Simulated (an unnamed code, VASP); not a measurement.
# Cross-check of PbC2 between VASP and the unnamed code, part 2 of 2

Wanted: the spread between two codes on one cell, functional and k mesh. The cell is invented: As first built, before any earlier steps moved the atoms: it takes the CaC2 structure with some of its atoms replaced by other elements, volume scaled by an estimate. It may not be a known or stable phase. The cell comes out of the VASP series on this material, whose earlier steps may have relaxed, scaled or displaced it; both programs get it as it stands.

VASP 6.6.1 and the unnamed code.

So far: The starting structure; the unnamed code: band structure, r2SCAN-EpsX.

**3. VASP: band structure, r2SCAN-EpsX**

Level of this step: r2SCAN-EpsX, exact-exchange share 1/7.131; plane waves and PAW (Pb_d, C); invented cell (VASP).

The same cell, functional, mesh and smearing now go to VASP, with its own data sets and cutoff.

Lines of VASP's logs that name or quote its potential files are left out.

Contents of INCAR:

```
SYSTEM = PbC2
PREC = Accurate
ENCUT = 520
EDIFF = 1E-06
NELM = 100
ISMEAR = 0
SIGMA = 0.02
LREAL = .FALSE.
ALGO = Normal
LHFCALC = .TRUE.
AEXX = 0.14
METAGGA = R2SCAN
LASPH = .TRUE.
PRECFOCK = Fast
HFRCUT = -1
LORBIT = 11
LWAVE = .FALSE.
LCHARG = .FALSE.
KPAR = 4
```

Contents of POSCAR:

```
PbC2
1.0
   -2.0641848795      2.0641848795      3.3773085415
    2.0641848795     -2.0641848795      3.3773085415
    2.0641848795      2.0641848795     -3.3773085415
Pb C
1 2
Direct
    0.0000000000      0.0000000000      0.0000000000
    0.5940435273      0.5940435273      0.0000000000
    0.4059564727      0.4059564727      0.0000000000
```

Contents of KPOINTS:

```
Automatic mesh
0
Gamma
5 5 5
0 0 0
```

Contents of KPOINTS_OPT:

```
Line mode
6
Line-mode
Reciprocal
  0.00000000   0.00000000   0.00000000 GAMMA
  0.00000000   0.00000000   0.50000000 X

  0.00000000   0.00000000   0.50000000 X
 -0.18677800   0.18677800   0.50000000 Y

 -0.18677800   0.18677800   0.50000000 Y
 -0.34338900   0.34338900   0.34338900 S

 -0.34338900   0.34338900   0.34338900 S
  0.00000000   0.00000000   0.00000000 GAMMA

  0.00000000   0.00000000   0.00000000 GAMMA
  0.50000000   0.50000000  -0.50000000 Z

  0.50000000   0.50000000  -0.50000000 Z
  0.34338900   0.65661100  -0.34338900 S1

  0.34338900   0.65661100  -0.34338900 S1
  0.00000000   0.50000000   0.00000000 N

  0.00000000   0.50000000   0.00000000 N
  0.25000000   0.25000000   0.25000000 P

  0.25000000   0.25000000   0.25000000 P
  0.50000000   0.50000000  -0.18677800 Y1

  0.50000000   0.50000000  -0.18677800 Y1
  0.50000000   0.50000000  -0.50000000 Z

  0.00000000   0.00000000   0.50000000 X
  0.25000000   0.25000000   0.25000000 P
```

The projector-augmented-wave data sets are Pb_d and C (PBE family, release 64).

On the command line:

```console
mpirun -np 4 vasp_std
```

Numbers of over 12 decimals in the logs are rounded to 6 here.

The program printed:

```text
[banner, memory and clock lines left out]
running    4 mpi-ranks, on    1 nodes
 distrk:  each k-point on    1 cores,    4 groups
 distr:  one band on    1 cores,    1 groups

 POSCAR found type information on POSCAR PbC
 POSCAR found :  2 types and       3 ions
|                                                                             |
|               ----> ADVICE to this user running VASP <----                  |
|                                                                             |
|     You enforced a specific xc type in the INCAR file but a different       |
|     [... a line on the potential file left out ...]
|     I HOPE YOU KNOW WHAT YOU ARE DOING!                                     |
|                                                                             |

 LDA part: xc-table for (None), standard interpolation
 found WAVECAR, reading the header
 POSCAR, INCAR and KPOINTS ok, starting setup
 FFT: planning ... GRIDC
 FFT: planning ... GRID_SOFT
 FFT: planning ... GRID
 HFRCUT set to (new)   11.976128
 reading WAVECAR
 the WAVECAR file was read successfully
 initial charge from wavefunction
 entering main loop
       N       E                     dE             d eps       ncg     rms          rms(c)
DAV:   1    -0.677855877306E+02   -0.67786E+02   -0.74023E-01   589   0.110E+01    0.844E-01
DAV:   2    -0.677894518923E+02   -0.38642E-02   -0.32213E-02   743   0.167E+00    0.504E-01
DAV:   3    -0.677894703721E+02   -0.18480E-04   -0.22020E-03   849   0.617E-01    0.295E-01
DAV:   4    -0.677894669101E+02    0.34620E-05   -0.31498E-04   799   0.228E-01    0.178E-01
DAV:   5    -0.677894901357E+02   -0.23226E-04   -0.95669E-05   717   0.116E-01    0.108E-01
DAV:   6    -0.677895071673E+02   -0.17032E-04   -0.22520E-05   632   0.599E-02    0.648E-02
DAV:   7    -0.677895161141E+02   -0.89467E-05   -0.75091E-06   589   0.337E-02    0.390E-02
DAV:   8    -0.677895205606E+02   -0.44465E-05   -0.30965E-06   582   0.203E-02    0.235E-02
DAV:   9    -0.677895226668E+02   -0.21062E-05   -0.11679E-06   340   0.125E-02    0.143E-02
DAV:  10    -0.677895236405E+02   -0.97372E-06   -0.74590E-07   291   0.956E-03
   1 F= -.67789524E+02 E0= -.67789524E+02  d E =-.128651E-16
 Start KPOINTS_OPT (optional k-point list driver)
k-point batch [1-18\66]
       N       E                     dE             ncg
DAV:   1     0.562605020308E+03   -0.10410E+05      548
DAV:   2    -0.290797291627E+04   -0.34706E+04      638
DAV:   3    -0.322135577508E+04   -0.31338E+03      666
DAV:   4    -0.323302782704E+04   -0.11672E+02      713
DAV:   5    -0.323330804119E+04   -0.28021E+00      803
DAV:   6    -0.323332199604E+04   -0.13955E-01      883
DAV:   7    -0.323332214719E+04   -0.15116E-03      788
DAV:   8    -0.323332214876E+04   -0.15668E-05      623
DAV:   9    -0.323332214900E+04   -0.23598E-06      620
[...]
k-point batch [55-66\66]
       N       E                     dE             ncg
DAV:   1     0.485671201700E+04   -0.83628E+04      360
DAV:   2     0.256442082669E+04   -0.22923E+04      423
DAV:   3     0.235233674931E+04   -0.21208E+03      402
DAV:   4     0.234329102313E+04   -0.90457E+01      488
DAV:   5     0.234303752113E+04   -0.25350E+00      576
DAV:   6     0.234303036019E+04   -0.71609E-02      576
DAV:   7     0.234303028258E+04   -0.77605E-04      576
DAV:   8     0.234303028172E+04   -0.86527E-06      440
```

From OUTCAR (step 3):

```text
ion  position               nearest neighbor table
   1  0.000  0.000  0.000-   2 2.74   3 2.74   2 2.99   3 2.99   2 2.99   2 2.99   2 2.99   3 2.99
                             3 2.99   3 2.99
   2  0.594  0.594  0.000-   3 1.27   1 2.74   1 2.99   1 2.99   1 2.99   1 2.99
   3  0.406  0.406  0.000-   2 1.27   1 2.74   1 2.99   1 2.99   1 2.99   1 2.99

  LATTYP: Found a body centered tetragonal cell.
 ALAT       =     4.1283697590
 C/A-ratio  =     1.6361463428

 Subroutine GETGRP returns: Found 16 space group operations
 (whereof 16 operations were pure point group operations)

The static configuration has the point symmetry D_4h.

 Found     18 irreducible k-points:

   k-points           NKPTS =     18   k-points in BZ     NKDIM =    125   number of bands    NBANDS=     15

   dimension x,y,z NGX =    36 NGY =   36 NGZ =   36
   dimension x,y,z NGXF=    72 NGYF=   72 NGZF=   72

   ENCUT  =  520.0 eV  38.22 Ry    6.18 a.u.   8.30  8.30  8.30*2*pi/ulx,y,z

   NELECT =      22.0000    total number of electrons

 k-points in reciprocal lattice and weights: Automatic mesh
   0.00000000  0.00000000  0.00000000       0.008
   0.20000000  0.00000000  0.00000000       0.064
   0.40000000  0.00000000 -0.00000000       0.064
   0.20000000  0.20000000  0.00000000       0.064
   0.40000000  0.20000000 -0.00000000       0.128
  -0.40000000  0.20000000  0.00000000       0.128
  -0.20000000  0.20000000  0.00000000       0.032
   0.40000000  0.40000000 -0.00000000       0.064
  -0.40000000  0.40000000  0.00000000       0.032
[...]
-0.40000000  0.40000000  0.40000000       0.032
  -0.40000000 -0.40000000  0.40000000       0.016

  exchange ACFDT corr.  =         0.00000000  see jH, gK, PRB 81, 115126

 average (electrostatic) potential at core
       1 -94.8727       2 -49.3168       3 -49.3168

 E-fermi :   3.0751

 k-point     1 :       0.0000    0.0000    0.0000
  band No.  band energies     occupation
    ...
      7      -4.9157      2.00000
      8      -1.2795      2.00000
      9       0.5563      2.00000
     10       0.5563      2.00000
     11       2.8880      2.00000
     12       8.0891      0.00000
     13       8.2415      0.00000
     14       8.2415      0.00000
     15       9.8970      0.00000

 k-point     2 :       0.2000    0.0000    0.0000
  band No.  band energies     occupation
    ...
      7      -5.2048      2.00000
      8      -1.2011      2.00000
      9       0.5228      2.00000
     10       0.6502      2.00000
     11       2.3837      2.00000
     12       7.3254      0.00000
     13       8.1162      0.00000
     14       8.1766      0.00000
     15       9.5205      0.00000

 k-point     3 :       0.4000    0.0000   -0.0000
  band No.  band energies     occupation
    ...
      7      -5.6579      2.00000
      8      -0.9985      2.00000
      9      -0.0682      2.00000
     10       0.8328      2.00000
     11       2.3116      2.00000
     12       6.1626      0.00000
     13       7.3539      0.00000
     14       7.5459      0.00000
     15      10.1091      0.00000

  energy-cutoff  :      520.00
  volume of cell :       57.56
      direct lattice vectors                 reciprocal lattice vectors
    -2.064184879  2.064184879  3.377308542     0.000000000  0.242226365  0.148046882
     2.064184879 -2.064184879  3.377308542     0.242226365  0.000000000  0.148046882
     2.064184879  2.064184879 -3.377308542     0.242226365  0.242226365  0.000000000

 POSITION                                       TOTAL-FORCE (eV/Angst)
 -----------------------------------------------------------------------------------
      0.00000      0.00000      0.00000        -0.000000     -0.000000      0.000000
      0.00000      0.00000      4.01254         0.000000      0.000000     -0.900590
      0.00000      0.00000      2.74208        -0.000000     -0.000000      0.900590
 -----------------------------------------------------------------------------------
    total drift:                                0.000001      0.000000     -0.000000

  FREE ENERGIE OF THE ION-ELECTRON SYSTEM (eV)
  ---------------------------------------------------
  free  energy   TOTEN  =       -67.7895236405 eV

  energy  without entropy=      -67.7895236405  energy(sigma->0) =      -67.78952364

 total charge
# of ion       s       p       d       tot
------------------------------------------
    1        1.543   0.380   9.842  11.764
    2        0.954   1.517   0.000   2.471
    3        0.954   1.517   0.000   2.471
--------------------------------------------------
tot          3.451   3.413   9.842  16.706

[... 3 further parts left out ...]
```

**4. Comparison**

Known differences besides the PAW data sets themselves: exact exchange at q = 0 is treated differently, which shows on coarse meshes; VASP keeps PBE cores, the unnamed code makes them for the functional; the cutoff is 500 eV in the unnamed code and 520 eV in VASP; VASP takes a coarser grid for exact exchange (PRECFOCK = Fast). Total energies have different zeros and are not compared.

Compared:

```
                     quantity  unnamed  VASP  difference
gap over the path points (eV)   2.755  2.763      -0.009
```

Forces (eV/Å; atoms numbered as in POSCAR):

| atom | unnamed code x, y, z | VASP x, y, z |
| --- | --- | --- |
| Pb1 | 0.000, 0.000, 0.000 | 0.000, 0.000, 0.000 |
| C2 | 0.000, 0.000, -1.071 | 0.000, 0.000, -0.901 |
| C3 | 0.000, 0.000, 1.071 | 0.000, 0.000, 0.901 |

Levels at points of the path, from each program's valence-band top (eV; 4 filled, then empty):

```csv
k (reciprocal lattice),unnamed code,VASP
0.000 0.000 0.000,-4.44 -2.59 -2.59 -0.26 4.95 5.09,-4.42 -2.59 -2.59 -0.25 4.95 5.10
0.000 0.000 0.500,-5.45 -4.95 -3.67 -0.71 3.19 6.04,-5.43 -4.94 -3.66 -0.71 3.20 6.05
-0.187 0.187 0.500,-5.99 -4.53 -2.24 -0.69 3.77 4.45,-5.98 -4.52 -2.24 -0.69 3.78 4.45
-0.343 0.343 0.343,-6.41 -2.83 -2.08 -1.29 4.47 4.51,-6.40 -2.83 -2.08 -1.29 4.47 4.52
-0.137 0.137 0.137,-4.82 -2.32 -2.30 0.00 3.57 4.13,-4.81 -2.31 -2.30 0.00 3.58 4.14
0.000 0.000 0.000,-4.44 -2.59 -2.59 -0.26 4.95 5.09,-4.42 -2.59 -2.59 -0.25 4.95 5.10
0.500 0.500 -0.500,-7.01 -3.44 -3.44 -0.95 6.45 6.79,-7.00 -3.44 -3.44 -0.95 6.46 6.80
0.343 0.657 -0.343,-6.41 -2.83 -2.08 -1.29 4.47 4.51,-6.40 -2.83 -2.08 -1.29 4.47 4.52
0.000 0.500 0.000,-4.07 -3.40 -2.28 -0.77 2.75 4.05,-4.07 -3.39 -2.27 -0.77 2.76 4.05
0.250 0.250 0.250,-4.38 -4.38 -3.53 -2.83 4.48 4.48,-4.37 -4.37 -3.52 -2.83 4.49 4.49
```

The forces differ by 80 meV/Å r.m.s., which is 18.9 % of the r.m.s. force of 0.42 eV/Å (both taken over all components). Among the levels compared (up to four filled and three empty ones at each point), filled levels agree within 16 meV and empty ones within 13 meV.

**5. Further runs**

The difference is large enough to ask for its cause, so further runs change the set-up of one program at a time, as the table lists.

```
                                        run  r.m.s. force difference (% of the r.m.s. force)
                                   as above                                               19
         cores kept as stored, as VASP does                                               23
   unnamed's larger PAW set (cutoff 800 eV)                                               19
norm-conserving potentials (cutoff 1200 eV)                                               20
```

Wall times of the further runs, in the table's order: the unnamed code 30 s, the unnamed code 2.3 min and the unnamed code 98 s, on 4 threads of Intel Xeon 6975P-C (Granite Rapids), shared host.

**6. Results**

```yaml
r_m_s_force_difference_band_structure_r2scan_epsx: 19 % of the r.m.s. force
```

**Reading.** The r.m.s. force difference is 19 % of the r.m.s. force (band structure, r2SCAN-EpsX), beyond the 3 % picked in this series as the mark of a large difference. For band structure, r2SCAN-EpsX: no further run halves the r.m.s. force difference; only the unnamed code's side was varied, and the unnamed code's runs with other potentials lie closer to each other than to VASP, which for this quantity points to VASP's side; this was not tested here. How closely two codes agree says nothing of how well the functional describes the real material.

[Lines on the potential files, build, host, timing and source positions are cut from VASP's logs without a mark.]

[Logs are printed without paths, hosts, clocks, repeated set-up lines and the standing remarks that a program may print on its own settings, such as how far it seeks lower states.]

[Hosts, paths, dates, database ids (printed as entryN), source tags and the programs' standing remarks are cut or masked in the printed files.]
